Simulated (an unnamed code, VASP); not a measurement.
# LaGaO3 in two plane-wave programs

One calculation is typed for both programs; each brings its own data sets. How far apart do they land? The cell is taken from a series of runs on this material, whose earlier steps may have relaxed, scaled, displaced or heated it; both programs get it as it stands.

Method: plane waves, with VASP 6.6.1 beside it; PBEsol, in the unnamed code.

## Step 1: The structure

Symmetry: Imma, No. 74, orthorhombic system. Conventional cell: a = 5.466 Å, b = 7.730 Å, c = 5.466 Å, α = 90.00°, β = 90.00°, γ = 90.00°. Nearest to La lie 5 O at 2.13 to 2.45 Å. Nearest to Ga lie 6 O at 1.98 to 2.02 Å. Nearest to O lie 2 Ga at 1.98 Å and 2 La at 2.45 Å. O has 2 Ga at 2.02 Å and 1 La at 2.13 Å nearest. Farther neighbours and most contacts between anions are not listed.

## Step 2: VASP: single point, PBEsol

A single point takes one fixed geometry, so differences don't come from the geometry; what else differs is listed under the comparison.

Lines of VASP's logs that name or quote its potential files are left out.

Input file INCAR:

```
SYSTEM = LaGaO3
PREC = Accurate
ENCUT = 600
EDIFF = 1E-06
NELM = 200
ISMEAR = 0
SIGMA = 0.02
LREAL = .FALSE.
ALGO = Normal
GGA = PS
NBANDS = 52
LASPH = .TRUE.
LORBIT = 11
LWAVE = .FALSE.
LCHARG = .FALSE.
ISIF = 2
GGA_COMPAT = .FALSE.
EFERMI = MIDGAP
LMAXMIX = 6
KPAR = 2
```

Input file POSCAR:

```
LaGaO3
1.0
    3.8649841263      3.8649841263      0.0000000000
    3.8649841263      0.0000000000      3.8649841263
    3.8649841263      0.0000000000     -3.8649841263
La Ga O
2 2 6
Direct
    0.5000000000      0.2500000000      0.7500000000
    0.5000000000      0.7500000000      0.2500000000
    0.0000000000      0.0000000000      0.0000000000
    0.0000000000      0.5000000000      0.5000000000
    0.5000000000      0.6951143841      0.8048856159
    0.5000000000      0.3048856159      0.1951143841
    0.1097712319      0.1402287681      0.6402287681
    0.8902287681      0.8597712319      0.3597712319
    0.0000000000      0.3048856159      0.1951143841
    0.0000000000      0.6951143841      0.8048856159
```

Input file KPOINTS:

```
Automatic mesh
0
Gamma
6 6 6
0 0 0
```

The projector-augmented-wave data sets are La, Ga_d and O (PBE family, release 64).

The run is started by

```console
$ mpirun -np 2 vasp_std
```

Numbers of over 12 decimals in the logs are rounded to 6 here.

The log of the run:

```text
[banner, memory and clock lines left out]
running    2 mpi-ranks, on    1 nodes
 distrk:  each k-point on    1 cores,    2 groups
 distr:  one band on    1 cores,    1 groups

 POSCAR found type information on POSCAR LaGaO
 POSCAR found :  3 types and      10 ions
|                                                                             |
|               ----> ADVICE to this user running VASP <----                  |
|                                                                             |
|     You enforced a specific xc type in the INCAR file but a different       |
|     [... a line on the potential file left out ...]
|     I HOPE YOU KNOW WHAT YOU ARE DOING!                                     |
|                                                                             |

 LDA part: xc-table for (Slater+PW92), standard interpolation
 POSCAR, INCAR and KPOINTS ok, starting setup
 FFT: planning ... GRIDC
 FFT: planning ... GRID_SOFT
 FFT: planning ... GRID
 WAVECAR not read
 entering main loop
       N       E                     dE             d eps       ncg     rms          rms(c)
DAV:   1     0.113456123337E+04    0.11346E+04   -0.37805E+04  5404   0.315E+03
DAV:   2     0.325813345729E+03   -0.80875E+03   -0.73462E+03  5048   0.660E+02
DAV:   3     0.157792608326E+02   -0.31003E+03   -0.28794E+03  5740   0.296E+02
DAV:   4    -0.750257106438E+02   -0.90805E+02   -0.86264E+02  8020   0.147E+02
DAV:   5    -0.832031926175E+02   -0.81775E+01   -0.81573E+01  8092   0.444E+01    0.174E+01
DAV:   6    -0.756410852285E+02    0.75621E+01   -0.48357E+01  9012   0.575E+01    0.713E+00
DAV:   7    -0.759296770650E+02   -0.28859E+00   -0.61957E+00  8720   0.161E+01    0.424E+00
DAV:   8    -0.758767895790E+02    0.52887E-01   -0.12663E+00  8624   0.869E+00    0.130E+00
DAV:   9    -0.758399624612E+02    0.36827E-01   -0.28512E-01  7976   0.457E+00    0.391E-01
DAV:  10    -0.758405994297E+02   -0.63697E-03   -0.51699E-02  8360   0.185E+00    0.130E-01
DAV:  11    -0.758412102448E+02   -0.61082E-03   -0.81469E-03  8264   0.109E+00    0.868E-02
DAV:  12    -0.758413660853E+02   -0.15584E-03   -0.28394E-03  8752   0.392E-01    0.592E-02
DAV:  13    -0.758413450462E+02    0.21039E-04   -0.51749E-04  8880   0.180E-01    0.186E-02
DAV:  14    -0.758413502688E+02   -0.52226E-05   -0.99864E-05  8664   0.607E-02    0.747E-03
DAV:  15    -0.758413508451E+02   -0.57631E-06   -0.68983E-06  6112   0.190E-02
   1 F= -.75841351E+02 E0= -.75841351E+02  d E =0.000000E+00
```

Hardware: 2 MPI ranks of AMD EPYC 9B14 (Zen 4), shared host.

OUTCAR, selected parts (step 2):

```text
ion  position               nearest neighbor table
   1  0.500  0.250  0.750-   8 2.13   6 2.45   5 2.45   9 2.45  10 2.45   7 2.80   7 2.80
   2  0.500  0.750  0.250-   7 2.13   6 2.45   5 2.45   9 2.45  10 2.45   8 2.80   8 2.80
   3  0.000  0.000  0.000-   5 1.98   6 1.98  10 1.98   9 1.98   8 2.02   7 2.02
   4  0.000  0.500  0.500-   6 1.98   5 1.98  10 1.98   9 1.98   8 2.02   7 2.02
   5  0.500  0.695  0.805-   4 1.98   3 1.98   1 2.45   2 2.45
   6  0.500  0.305  0.195-   3 1.98   4 1.98   1 2.45   2 2.45
   7  0.110  0.140  0.640-   3 2.02   4 2.02   2 2.13   1 2.80   1 2.80
   8  0.890  0.860  0.360-   3 2.02   4 2.02   1 2.13   2 2.80   2 2.80
   9  0.000  0.305  0.195-   3 1.98   4 1.98   1 2.45   2 2.45
  10  0.000  0.695  0.805-   3 1.98   4 1.98   1 2.45   2 2.45

  LATTYP: Found a face centered cubic cell.
 ALAT       =     7.7299682526

 Subroutine GETGRP returns: Found  8 space group operations
 (whereof  4 operations were pure point group operations)

The static configuration has the point symmetry C_2h.
 The point group associated with its full space group is D_2h.

 Found     46 irreducible k-points:

   k-points           NKPTS =     46   k-points in BZ     NKDIM =     46   number of bands    NBANDS=     52

   dimension x,y,z NGX =    48 NGY =   48 NGZ =   48
   dimension x,y,z NGXF=    96 NGYF=   96 NGZF=   96

   ENCUT  =  600.0 eV  44.10 Ry    6.64 a.u.  10.92 10.92 10.92*2*pi/ulx,y,z

   NELECT =      84.0000    total number of electrons

 k-points in reciprocal lattice and weights: Automatic mesh
   0.00000000  0.00000000  0.00000000       0.005
   0.16666667  0.00000000  0.00000000       0.019
   0.00000000 -0.16666667  0.16666667       0.009
   0.33333333  0.00000000  0.00000000       0.019
   0.00000000 -0.33333333  0.33333333       0.009
   0.50000000  0.00000000  0.00000000       0.009
   0.00000000  0.50000000  0.50000000       0.005
   0.00000000  0.16666667  0.00000000       0.019
  -0.16666667 -0.16666667  0.00000000       0.019
[...]
0.16666667  0.50000000  0.33333333       0.037
   0.50000000 -0.16666667  0.33333333       0.019

 average (electrostatic) potential at core
       1 -93.7395       2 -93.7395       3 -61.2289       4 -61.2289       5 -66.5129
       6 -66.5129       7 -66.6700       8 -66.6700       9 -66.5129      10 -66.5129

 E-fermi :   8.4844

 k-point     1 :       0.0000    0.0000    0.0000
  band No.  band energies     occupation
    ...
     38       5.9902      2.00000
     39       6.3617      2.00000
     40       6.3939      2.00000
     41       6.5042      2.00000
     42       6.5793      2.00000
     43      10.1788      0.00000
     44      11.3929      0.00000
     45      11.8107      0.00000
     46      12.2002      0.00000
     47      12.2172      0.00000
    ...

 k-point     2 :       0.1667    0.0000    0.0000
  band No.  band energies     occupation
    ...
     38       5.9779      2.00000
     39       6.0722      2.00000
     40       6.2134      2.00000
     41       6.3707      2.00000
     42       6.4340      2.00000
     43      10.6953      0.00000
     44      11.5891      0.00000
     45      12.0149      0.00000
     46      12.2145      0.00000
     47      12.2426      0.00000
    ...

 k-point     3 :       0.0000   -0.1667    0.1667
  band No.  band energies     occupation
    ...
     38       5.9957      2.00000
     39       6.1102      2.00000
     40       6.3050      2.00000
     41       6.3667      2.00000
     42       6.5639      2.00000
     43      10.6604      0.00000
     44      11.6214      0.00000
     45      11.8486      0.00000
     46      12.1881      0.00000
     47      12.3016      0.00000
    ...

  Total        5.9122293      5.9122293      2.2176629     -3.8313183      0.0000000      0.0000000
  in kB       82.0330220     82.0330220     30.7703883    -53.1600859      0.0000000      0.0000000
  external PRESSURE =      64.9454774 kB  Pullay stress =       0.0000000 kB

  energy-cutoff  :      600.00
  volume of cell :      115.47
      direct lattice vectors                 reciprocal lattice vectors
     3.864984126  3.864984126  0.000000000     0.000000000  0.258733275  0.000000000
     3.864984126  0.000000000  3.864984126     0.129366637 -0.129366637  0.129366637
     3.864984126  0.000000000 -3.864984126     0.129366637 -0.129366637 -0.129366637

 POSITION                                       TOTAL-FORCE (eV/Angst)
 -----------------------------------------------------------------------------------
      5.79748      1.93249     -1.93249         1.252985     -1.252985      0.000000
      5.79748      1.93249      1.93249        -1.252985      1.252985      0.000000
      0.00000      0.00000      0.00000         0.000000      0.000000      0.000000
      3.86498      0.00000      0.00000        -0.000000      0.000000      0.000000
      7.72997      1.93249     -0.42426         0.000000      0.000000      0.474762
      3.86498      1.93249      0.42426         0.000000      0.000000     -0.474762
      3.44072      0.42426     -1.93249         1.598086     -1.598086      0.000000
      8.15423      3.44072      1.93249        -1.598086      1.598086      0.000000
      1.93249      0.00000      0.42426         0.000000     -0.000000     -0.474762
      5.79748      0.00000     -0.42426         0.000000     -0.000000      0.474762
 -----------------------------------------------------------------------------------
    total drift:                                0.000000      0.000000      0.000000

  FREE ENERGIE OF THE ION-ELECTRON SYSTEM (eV)
  ---------------------------------------------------
  free  energy   TOTEN  =       -75.8413508451 eV

  energy  without entropy=      -75.8413508451  energy(sigma->0) =      -75.84135085

 total charge
# of ion       s       p       d       f       tot
--------------------------------------------------
    1        2.036   5.687   0.729   0.277   8.730
    2        2.036   5.687   0.729   0.277   8.730
    3        0.664   0.745  10.271   0.000  11.680
    4        0.664   0.745  10.271   0.000  11.680
    5        1.550   3.484   0.000   0.000   5.034
    6        1.550   3.484   0.000   0.000   5.034
    7        1.559   3.495   0.000   0.000   5.054
    8        1.559   3.495   0.000   0.000   5.054
    9        1.550   3.484   0.000   0.000   5.034
   10        1.550   3.484   0.000   0.000   5.034
--------------------------------------------------
tot         14.717  33.790  21.999   0.554  71.061

[... 3 further parts left out ...]
```

The run ends at a pressure of 6.49 GPa, with forces up to 2.3 eV/Å.

## Step 3: unnamed code: single point, PBEsol

The unnamed code runs on its PAW soft_1 files.

The same cell, functional, mesh and smearing now go to the unnamed code, which takes its cutoff from its data sets.

Input file input.yaml:

```yaml
crystal:
  lattice:
    - [3.8649841263, 3.8649841263, 0.0]
    - [3.8649841263, 0.0, 3.8649841263]
    - [3.8649841263, 0.0, -3.8649841263]
  atoms:
    - { symbol: La, position: [0.5, 0.25, 0.75] }
    - { symbol: La, position: [0.5, 0.75, 0.25] }
    - { symbol: Ga, position: [0.0, 0.0, 0.0] }
    - { symbol: Ga, position: [0.0, 0.5, 0.5] }
    - { symbol: O, position: [0.5, 0.6951143841, 0.8048856159] }
    - { symbol: O, position: [0.5, 0.3048856159, 0.1951143841] }
    - { symbol: O, position: [0.1097712319, 0.1402287681, 0.6402287681] }
    - { symbol: O, position: [-0.1097712319, 0.8597712319, 0.3597712319] }
    - { symbol: O, position: [0.0, 0.3048856159, 0.1951143841] }
    - { symbol: O, position: [0.0, 0.6951143841, 0.8048856159] }
kpoints:
  mp_grid: { grid: [6, 6, 6] }
hamiltonian:
  xc: pbesol
  pseudopotentials: { kind: paw, paw: { folder: soft_1 }, xc_functional: pbe }
scf:
  occupations: { method: gaussian, width: 0.02 }
output:
  forces: true
  stress: true
  eigenvalues: true
```

The run is started by

```console
$ dft run input.yaml --threads 4 --pin off --max-ram 10240MiB --backend cpu --events-out ev --progress --plain --runs-dir out
```

The log of the run:

```text
Engine: dft, aarch64-unknown-linux-gnu
Pseudopotentials: kind: paw
Pseudopotential: La, paw, valence charge 11, recommended cutoff 420 eV (normal), soft_1/La.paw
Pseudopotential: Ga, paw, valence charge 13, recommended cutoff 420 eV (normal), soft_1/Ga.paw
Pseudopotential: O, paw, valence charge 6, recommended cutoff 420 eV (normal), soft_1/O.paw
Functional definition: PBEsol
  exchange = pbesol_x
  correlation = pbesol_c
Crystal: 10 atoms, lattice volume = 115.471 Å³
Basis set: ecut = 420 eV, 2229 PW (Γ), exchange–correlation on 80×80×80 points (8 copies of the dense FFT grid, shifted against one another)
Bands: 52, of which v1, the nominal top of the filled ones, is band 42 counted from 1 (41 counted from 0)
Symmetry: 8 space group operations
Space group: Imma (ITA 74), of the structure as read, at distance tolerance 4.9e-5 Å
k-points: 46 of 216
Non-local potential: La, projectors of the file, l = 0: 3, l = 1: 2, l = 2: 2, l = 3: 3
Non-local potential: Ga, projectors of the file, l = 0: 2, l = 1: 2, l = 2: 3, l = 3: 1
Non-local potential: O, projectors of the file, l = 0: 2, l = 1: 2, l = 2: 1
PAW form: soft (Blöchl's): semilocal exchange-correlation on the pseudo side does not see the compensation charge
PAW frozen core: La, regenerated for the run's functional, and the local potential with it (the file was generated under x = pbe(κ = 0.804, μ = 0.219515), c = pbe(β = 0.066725))
PAW frozen core: Ga, regenerated for the run's functional, and the local potential with it (the file was generated under x = pbe(κ = 0.804, μ = 0.219515), c = pbe(β = 0.066725))
PAW frozen core: O, regenerated for the run's functional, and the local potential with it (the file was generated under x = pbe(κ = 0.804, μ = 0.219515), c = pbe(β = 0.066725))
PAW one-centre angular grid: La, 590 points (default); XC on 64 Gauss nodes
PAW one-centre angular grid: Ga, 590 points (default); XC on 64 Gauss nodes
PAW one-centre angular grid: O, 110 points (default); XC on 64 Gauss nodes
Initial density: superposition of atomic densities (chi_scale 0.1, normalization cell, long waves kept (reshape's long-wave potential 0.00 eV rms))
Initial wavefunctions: pseudopotential atomic-orbital guess
Functional: x = pbesol(κ = 0.804, μ = 0.123457), c = pbesol(β = 0.046)
SCF iter   1: F=—  HF=-23188.011798 eV  |F-HF|=—  |Δ(HF+E_count)|=         —  Δρ=8.51e-2  dr2=6.81e0  ethr=3.10e-3  ⟨swp⟩=4.8  Hψ=8906  notcnv=0
preconditioner: auto → Resta (q_TF=auto, 2.587 Å⁻¹)  ε∞=6.7  [insulator: Δε(μ)=3.025 eV  Ē_g=13.292 eV  σ=0.020 eV  W_gap=1.00  n_scr=26 (ndim 8)  ℏωp=31.7 eV  f_vac=0.000  D(μ)=0.00/eV (n_scr^D=0)  ε∞_Penn≈6.7]
SCF iter   2: F=—  HF=-23186.633452 eV  |F-HF|=—  |Δ(HF+E_count)|=    1.38e0  Δρ=4.20e-2  dr2=1.54e0  ethr=3.10e-3  ⟨swp⟩=4.1  Hψ=5384  notcnv=0  defer=104
SCF iter   3: F=—  HF=-23186.325589 eV  |F-HF|=—  |Δ(HF+E_count)|=   3.08e-1  Δρ=2.04e-2  dr2=3.50e-1  ethr=1.84e-3  ⟨swp⟩=4.4  Hψ=5178  notcnv=0  defer=105
SCF iter   4: F=—  HF=-23186.240162 eV  |F-HF|=—  |Δ(HF+E_count)|=   8.54e-2  Δρ=3.87e-3  dr2=1.58e-2  ethr=4.17e-4  ⟨swp⟩=5.8  Hψ=5493  notcnv=0  defer=112
SCF iter   5: F=—  HF=-23186.241805 eV  |F-HF|=—  |Δ(HF+E_count)|=   1.64e-3  Δρ=1.09e-3  dr2=9.82e-4  ethr=1.89e-5  ⟨swp⟩=5.1  Hψ=4954  notcnv=0  defer=66
automatic band count: iteration 5 solves 51 bands in place of 52: the levels show a gap, and the empty bands left out lie too high to hold charge; the band table lists the bands solved (type scf.n_extra_bands for more)
SCF iter   6: F=—  HF=-23186.241636 eV  |F-HF|=—  |Δ(HF+E_count)|=   1.69e-4  Δρ=7.31e-4  dr2=3.09e-4  ethr=1.17e-6  ⟨swp⟩=2.0  Hψ=4417  notcnv=0  defer=71
SCF iter   7: F=—  HF=-23186.241423 eV  |F-HF|=—  |Δ(HF+E_count)|=   2.13e-4  Δρ=1.17e-4  dr2=7.93e-6  ethr=3.68e-7  ⟨swp⟩=2.0  Hψ=3809  notcnv=0  defer=71
SCF iter   8: F=—  HF=-23186.241442 eV  |F-HF|=—  |Δ(HF+E_count)|=   1.91e-5  Δρ=2.34e-5  dr2=5.14e-7  ethr=9.44e-9  ⟨swp⟩=2.0  Hψ=4259  notcnv=0  defer=71
SCF iter   9: F=-23186.241442 eV  HF=-23186.241442 eV  |F-HF|=1.01e-8  |Δ(HF+E_count)|=   2.07e-7  Δρ=6.18e-6  dr2=3.98e-8  ethr=1.19e-10  ⟨swp⟩=14.9  Hψ=12800  notcnv=0
SCF 1 converged in 9 iterations: F = -23186.241442 eV  dr2 = 3.98e-8
  greatest PAW one-centre occupation: 0.998 electrons in one spin orbital (limit 2), on the Ga atom at site 3 (counted from 0), in its partial waves of l = 2
SCF converged after 9 iterations
Free energy (F): -23186.241442 eV
Harris-Foulkes:  -23186.241442 eV  (|F-HF|=1.01e-8)
Internal energy: -23186.241442 eV  (E = F + TS)
E sigma→0 (E₀):  -23186.241442 eV
Fermi energy:    13.015308 eV
--- Per-component energies (eV) ---
  E_band       = 136.155034
  E_kinetic    = 1623.043373
  E_local      = -4694.579494  (includes V_loc(G=0)·N_el)
  E_nonlocal   = 322.565641
  E_hartree    = 2549.595260
  E_xc         = -838.757734
  E_vxc        = -953.621704  (∫ρ·V_xc dr)
  E_paw        = -15525.743324  (= ΣΔE_a)
  E_vpaw       = -1260.442737  (= ΣTr[D̂ρ^β])
  E_aug_tail   = 0.004347  (compensation charges beyond the density's cutoff)
  E_ewald      = -6624.645270
  E_core_change = 2.275758  (= ΣΔE_core)
  E_smearing   = -0.000000  (= −TS)
  E_closure    = 0.000000  (closes the sum)
  Σ components = -23186.241442   (vs F -23186.241442, Δ=0.00e0)
--- Forces (eV/Å), atoms counted from 1 ---
  atom   1  La     1.24532248    -1.24532248     0.00000000
  atom   2  La    -1.24532248     1.24532248     0.00000000
  atom   3  Ga     0.00000000    -0.00000000     0.00000000
  atom   4  Ga     0.00000000    -0.00000000     0.00000000
  atom   5  O      0.00000000     0.00000000     0.49397565
  atom   6  O      0.00000000     0.00000000    -0.49397565
  atom   7  O      1.61160316    -1.61160316     0.00000000
  atom   8  O     -1.61160316     1.61160316     0.00000000
  atom   9  O      0.00000000    -0.00000000    -0.49397565
  atom  10  O      0.00000000    -0.00000000     0.49397565
  max |Σ_I F_I| component: 2.22e-16 eV/Å
--- Stress (GPa, compression-positive) ---
        8.262028      -5.287781       0.000000
       -5.287781       8.262028       0.000000
        0.000000       0.000000       3.122668
  P = ⅓ Tr σ = 6.5489 GPa (65.489 kbar)
--- Band table (eV; the first three rows and the last of 46) ---
  k-point 0: bands = [... 38 lower, 10.8914, 10.9248, 11.0386, 11.1044, 14.7091, 15.9220, 16.3208, 16.5956, ... 5 higher]
  k-point 1: bands = [... 38 lower, 10.5580, 10.9401, 10.9963, 11.0329, 15.0429, 16.0298, 16.4223, 16.5950, ... 5 higher]
  k-point 2: bands = [... 38 lower, 10.5372, 10.8151, 11.0970, 11.1050, 15.8387, 16.2910, 16.5695, 16.5808, ... 5 higher]
  k-point 45: bands = [... 38 lower, 10.5485, 10.6356, 10.8519, 11.1461, 16.5394, 16.6001, 16.7025, 16.7220, ... 5 higher]
```

It took 6.2 s on 4 threads of Arm Neoverse V1, shared host; peak memory 0.62 GiB.

Reading the cycles: dr2 is the Hartree energy of the density residual (eV), the measure of convergence; HF is the Harris–Foulkes estimate of the energy, which meets the free energy F at convergence.

The run ends at a pressure of 6.55 GPa, with forces up to 2.3 eV/Å.

## Step 4: Side by side

Known differences besides the potentials themselves: the cutoff is 420 eV in the unnamed code and 600 eV in VASP; the unnamed code makes its cores anew for this functional, VASP keeps those of its PBE data sets. Total energies have different zeros and are not compared.

Both answers:

```tsv
quantity	unnamed code	VASP	difference
pressure (GPa)	6.55	6.49	+0.05
gap on the k mesh (eV)	3.388	3.389	-0.001
```

Forces (eV/Å; atoms numbered as in POSCAR):

```tsv
atom	unnamed code x, y, z	VASP x, y, z
La1	1.245, -1.245, 0.000	1.253, -1.253, 0.000
La2	-1.245, 1.245, 0.000	-1.253, 1.253, 0.000
Ga3	0.000, 0.000, 0.000	0.000, 0.000, 0.000
Ga4	0.000, 0.000, 0.000	0.000, 0.000, 0.000
O5	0.000, 0.000, 0.494	0.000, 0.000, 0.475
O6	0.000, 0.000, -0.494	0.000, 0.000, -0.475
O7	1.612, -1.612, 0.000	1.598, -1.598, 0.000
O8	-1.612, 1.612, 0.000	-1.598, 1.598, 0.000
O9	0.000, 0.000, -0.494	0.000, 0.000, -0.475
O10	0.000, 0.000, 0.494	0.000, 0.000, 0.475
```

The forces differ by 9.0 meV/Å r.m.s., which is 1.2 % of the r.m.s. force of 0.762 eV/Å (both taken over all components). A gap on the mesh is an upper bound, since the band edges may lie between its points.

## Step 5: Outcome

| Property | Result |
| --- | --- |
| r.m.s. force difference (single point, PBEsol) | 1.2 % of the r.m.s. force |

In words: The r.m.s. force difference is 1.2 % of the r.m.s. force (single point, PBEsol), within the 3 % picked in this series as the mark of a large difference. How closely two codes agree says nothing of how well the functional describes the real material.

[Lines on the potential files, build, host, timing and source positions are cut from VASP's logs without a mark.]

[Logs are printed without paths, hosts, clocks, repeated set-up lines and the standing remarks that a program may print on its own settings, such as how far it seeks lower states.]

[Hosts, paths, dates, database ids (printed as entryN), source tags and the programs' standing remarks are cut or masked in the printed files.]

[VASP runs that did not converge can be left out without a line of their own.]
